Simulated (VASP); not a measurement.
# Sb2Os: cell size against the level of theory, part 3 of 3

Which functional gives the lattice of Sb2Os as experiment finds it, and is a dearer one worth its cost? The start is a cell from a database of measured crystal structures.

VASP 6.6.1, plane waves and PAW; the level of theory is named at each step.

So far. Step 3 (Relaxation with LDA): It ends at 21.06 Å³/atom, -0.8 % from the start, with 0.01 GPa left. The conventional cell has a = 5.937, b = 6.665 and c = 3.194 Å. Step 4 (Relaxation with PBE): It ends at 22.03 Å³/atom, +3.7 % from the start, with -0.02 GPa left. The conventional cell has a = 6.011, b = 6.760 and c = 3.253 Å.

**5. Relaxation with r2SCAN (continued)**

Level of this step: r2SCAN; plane waves and PAW (Sb, Os) (VASP).

The steps of the relaxation:

```tsv
step	energy less that of the first step (eV)	largest force (eV/Å)	pressure (GPa)	volume (Å³)
1	0.0000	0.0783	2.80	127.41
2	0.0466	0.2273	-4.69	134.39
3	-0.0214	0.1200	-0.09	129.86
4	-0.0245	0.0586	-0.01	129.96
5	-0.0246	0.0429	0.01	129.99
6	-0.0248	0.0093	-0.01	130.04
7	-0.0249	0.0063	0.00	130.02
8	-0.0249	0.0020	0.00	130.03
```

```tsv
conventional cell, symmetrised	before	after	change
a (Å)	5.938	5.967	+0.5 %
b (Å)	6.696	6.722	+0.4 %
c (Å)	3.204	3.242	+1.2 %
volume (Å³/atom)	21.24	21.67	+2.1 %
```

The relaxed structure:

```xyz
6
Lattice="5.9667 0.0000 0.0000 0.0000 6.7217 0.0000 0.0000 0.0000 3.2421" Properties=species:S:1:pos:R:3 pbc="T T T"
Sb    1.0863    2.4100    0.0000
Sb    4.8804    4.3117    0.0000
Sb    4.0696    0.9508    1.6210
Sb    1.8970    5.7709    1.6210
Os    0.0000    0.0000    0.0000
Os    2.9833    3.3608    1.6210
```

It ends at 21.67 Å³/atom, +2.1 % from the start, with 0.00 GPa left. The conventional cell has a = 5.967, b = 6.722 and c = 3.242 Å.

**6. Relaxation with PBEsol + D3(BJ)**

This step: PBEsol with D3(BJ); plane waves and PAW (Sb, Os) (VASP 6.6.1).

A dispersion term adds the long-range attraction that semilocal functionals lack. D3 with Becke-Johnson damping keeps a finite attraction at short range.

Contents of INCAR:

```
SYSTEM = Sb2Os
PREC = Accurate
ENCUT = 520
EDIFF = 1E-06
NELM = 100
ISMEAR = -1
SIGMA = 0.05
LREAL = .FALSE.
ALGO = Normal
GGA = PS
IVDW = 12
NBANDS = 24
LASPH = .TRUE.
LORBIT = 11
LWAVE = .FALSE.
LCHARG = .FALSE.
KPAR = 2
IBRION = 2
NSW = 60
ISIF = 3
EDIFFG = -0.01
```

Contents of POSCAR:

```
Sb2Os
1.0
    5.9381000000      0.0000000000      0.0000000000
    0.0000000000      6.6961000000      0.0000000000
    0.0000000000      0.0000000000      3.2044000000
Sb Os
4 2
Direct
    0.1804500000      0.3588900000      0.0000000000
    0.8195500000      0.6411100000      0.0000000000
    0.6804500000      0.1411100000      0.5000000000
    0.3195500000      0.8588900000      0.5000000000
    0.0000000000      0.0000000000      0.0000000000
    0.5000000000      0.5000000000      0.5000000000
```

Contents of KPOINTS:

```
Automatic mesh
0
Gamma
4 4 7
0 0 0
```

The projector-augmented-wave data sets are Sb and Os (PBE family, release 64).

Run with:

```sh
$ mpirun -np 2 vasp_std
```

The program printed:

```text
[banner, memory and clock lines left out]
running    2 mpi-ranks, on    1 nodes
[...]
[... a notice as in an earlier step ...]

 LDA part: xc-table for (Slater+PW92), standard interpolation
 POSCAR, INCAR and KPOINTS ok, starting setup
[...]
entering main loop
       N       E                     dE             d eps       ncg     rms          rms(c)
[... 13 cycles as in an earlier step ...]
   1 F= -.46359430E+02 E0= -.46359175E+02  d E =-.463594E+02
[... from here on, the cycles between the ionic steps are left out ...]
   2 F= -.46215640E+02 E0= -.46215358E+02  d E =0.143790E+00
   3 F= -.46407702E+02 E0= -.46407450E+02  d E =-.482723E-01
   4 F= -.46407716E+02 E0= -.46407464E+02  d E =-.482861E-01
   5 F= -.46412355E+02 E0= -.46412131E+02  d E =-.463891E-02
   6 F= -.46412405E+02 E0= -.46412184E+02  d E =-.468894E-02
   7 F= -.46412579E+02 E0= -.46412368E+02  d E =-.174098E-03
   8 F= -.46412593E+02 E0= -.46412380E+02  d E =-.188483E-03
   9 F= -.46412672E+02 E0= -.46412465E+02  d E =-.792106E-04
  10 F= -.46412673E+02 E0= -.46412466E+02  d E =-.803807E-04
[...]
reached required accuracy - stopping structural energy minimisation
```

Elapsed: 1.9 min, on 2 MPI ranks of Intel Xeon 6975P-C (Granite Rapids), shared host; peak memory 0.6 GiB.

Parts of OUTCAR (step 6):

```text
 Edisp (eV)   -3.52186

 Edisp (eV)   -3.52159

  Total       0.05225     0.02218     0.04822     0.00000     0.00000     0.00000
  in kB       0.67635     0.28709     0.62418     0.00000     0.00000     0.00000
  external pressure =        0.53 kB  Pullay stress =        0.00 kB

 POSITION                                       TOTAL-FORCE (eV/Angst)
 -----------------------------------------------------------------------------------
      1.06337      2.36935      0.00000        -0.006739     -0.003533      0.000000
      4.84570      4.26239      0.00000         0.006739      0.003533      0.000000
      4.01791      0.94652      1.57926        -0.006739      0.003533      0.000000
      1.89117      5.68522      1.57926         0.006739     -0.003533      0.000000
     -0.00000      0.00000      0.00000         0.000000      0.000000      0.000000
      2.95454      3.31587      1.57926         0.000000      0.000000      0.000000
 -----------------------------------------------------------------------------------
    total drift:                                0.000000      0.000000      0.000000

  FREE ENERGIE OF THE ION-ELECTRON SYSTEM (eV)
  ---------------------------------------------------
  free  energy   TOTEN  =       -46.4126734401 eV

  energy  without entropy=      -46.4122578954  energy(sigma->0) =      -46.41246567

[... 2 parts as in an earlier step ...]

[... 2 further parts left out ...]
[key lines of the parts left out:]
E-fermi :   9.1743
```

It ends at 20.63 Å³/atom, -2.9 % from the start, with 0.05 GPa left. The conventional cell has a = 5.909, b = 6.632 and c = 3.159 Å. Against plain PBEsol, the dispersion term moves a by -0.8 %, b by -0.8 % and c by -1.4 %.

**7. The cells as a table**

This step: relaxed cells at several levels; plane waves and PAW (VASP 6.6.1).

No new run; the numbers come from the runs before.

Lengths are those of the conventional cell; cost is the wall time of each run, as given at its step, times its ranks, without the set-up around it. Results by level, by row:

```tsv
level	volume (Å³/atom)	change from the start (%)	a (Å)	b (Å)	c (Å)	cost (core minutes)
PBEsol	21.27	0.2	5.958	6.687	3.203	2.97
LDA	21.06	-0.8	5.937	6.665	3.194	2.6
PBE	22.03	3.7	6.011	6.76	3.253	3.5
r2SCAN	21.67	2.1	5.967	6.722	3.242	10
PBEsol + D3(BJ)	20.63	-2.9	5.909	6.632	3.159	3.8
```

**8. Summary of results**

- volume, PBEsol: 21.27 Å³/atom
- volume, LDA: 21.06 Å³/atom
- volume, PBE: 22.03 Å³/atom
- volume, r2SCAN: 21.67 Å³/atom
- volume, PBEsol + D3(BJ): 20.63 Å³/atom

In words: For Sb2Os the levels give volumes between 20.63 Å³/atom (PBEsol + D3(BJ)) and 22.03 Å³/atom (PBE), a spread of 6.8 %, while the cost of the finished runs spans a factor of 3.8. Against the volume of the start, a cell from experiment, PBEsol comes nearest (+0.2 %) and PBE lies farthest (+3.7 %); thermal expansion is in that cell alone. Within 2 % of it: PBEsol and LDA. The costs hold the number of ionic steps as well as the price of the functional. Against the listed lengths the levels give a from -0.5 % to +1.2 %, b from -1.0 % to +1.0 % and c from -1.4 % to +1.5 %. Adding D3(BJ) to PBEsol changes the volume by -3.0 % (a by -0.8 %, b by -0.8 % and c by -1.4 %). Within 0.02 Å all end in space group Pnnm; the runs can't lower the symmetry of the start. Spin-orbit coupling is left out. Each is a single relaxation on the plane waves of the start cell, so larger changes of volume carry a basis-set error that was not tested here. Zero-point and thermal expansion are not included.

[Lines on the potential files, build, host, timing and source positions are cut from VASP's logs without a mark.]

[Logs are printed without paths, hosts, clocks, repeated set-up lines and the standing remarks that a program may print on its own settings, such as how far it seeks lower states.]

[Hosts, paths, dates, database ids (printed as entryN), source tags and the programs' standing remarks are cut or masked in the printed files.]

[A measured line is paired with the nearest computed mode of its activity, which favours agreement.]

[In band tables of VASP the shares of atoms and orbitals are scaled to a sum of 1 inside the atoms' spheres.]
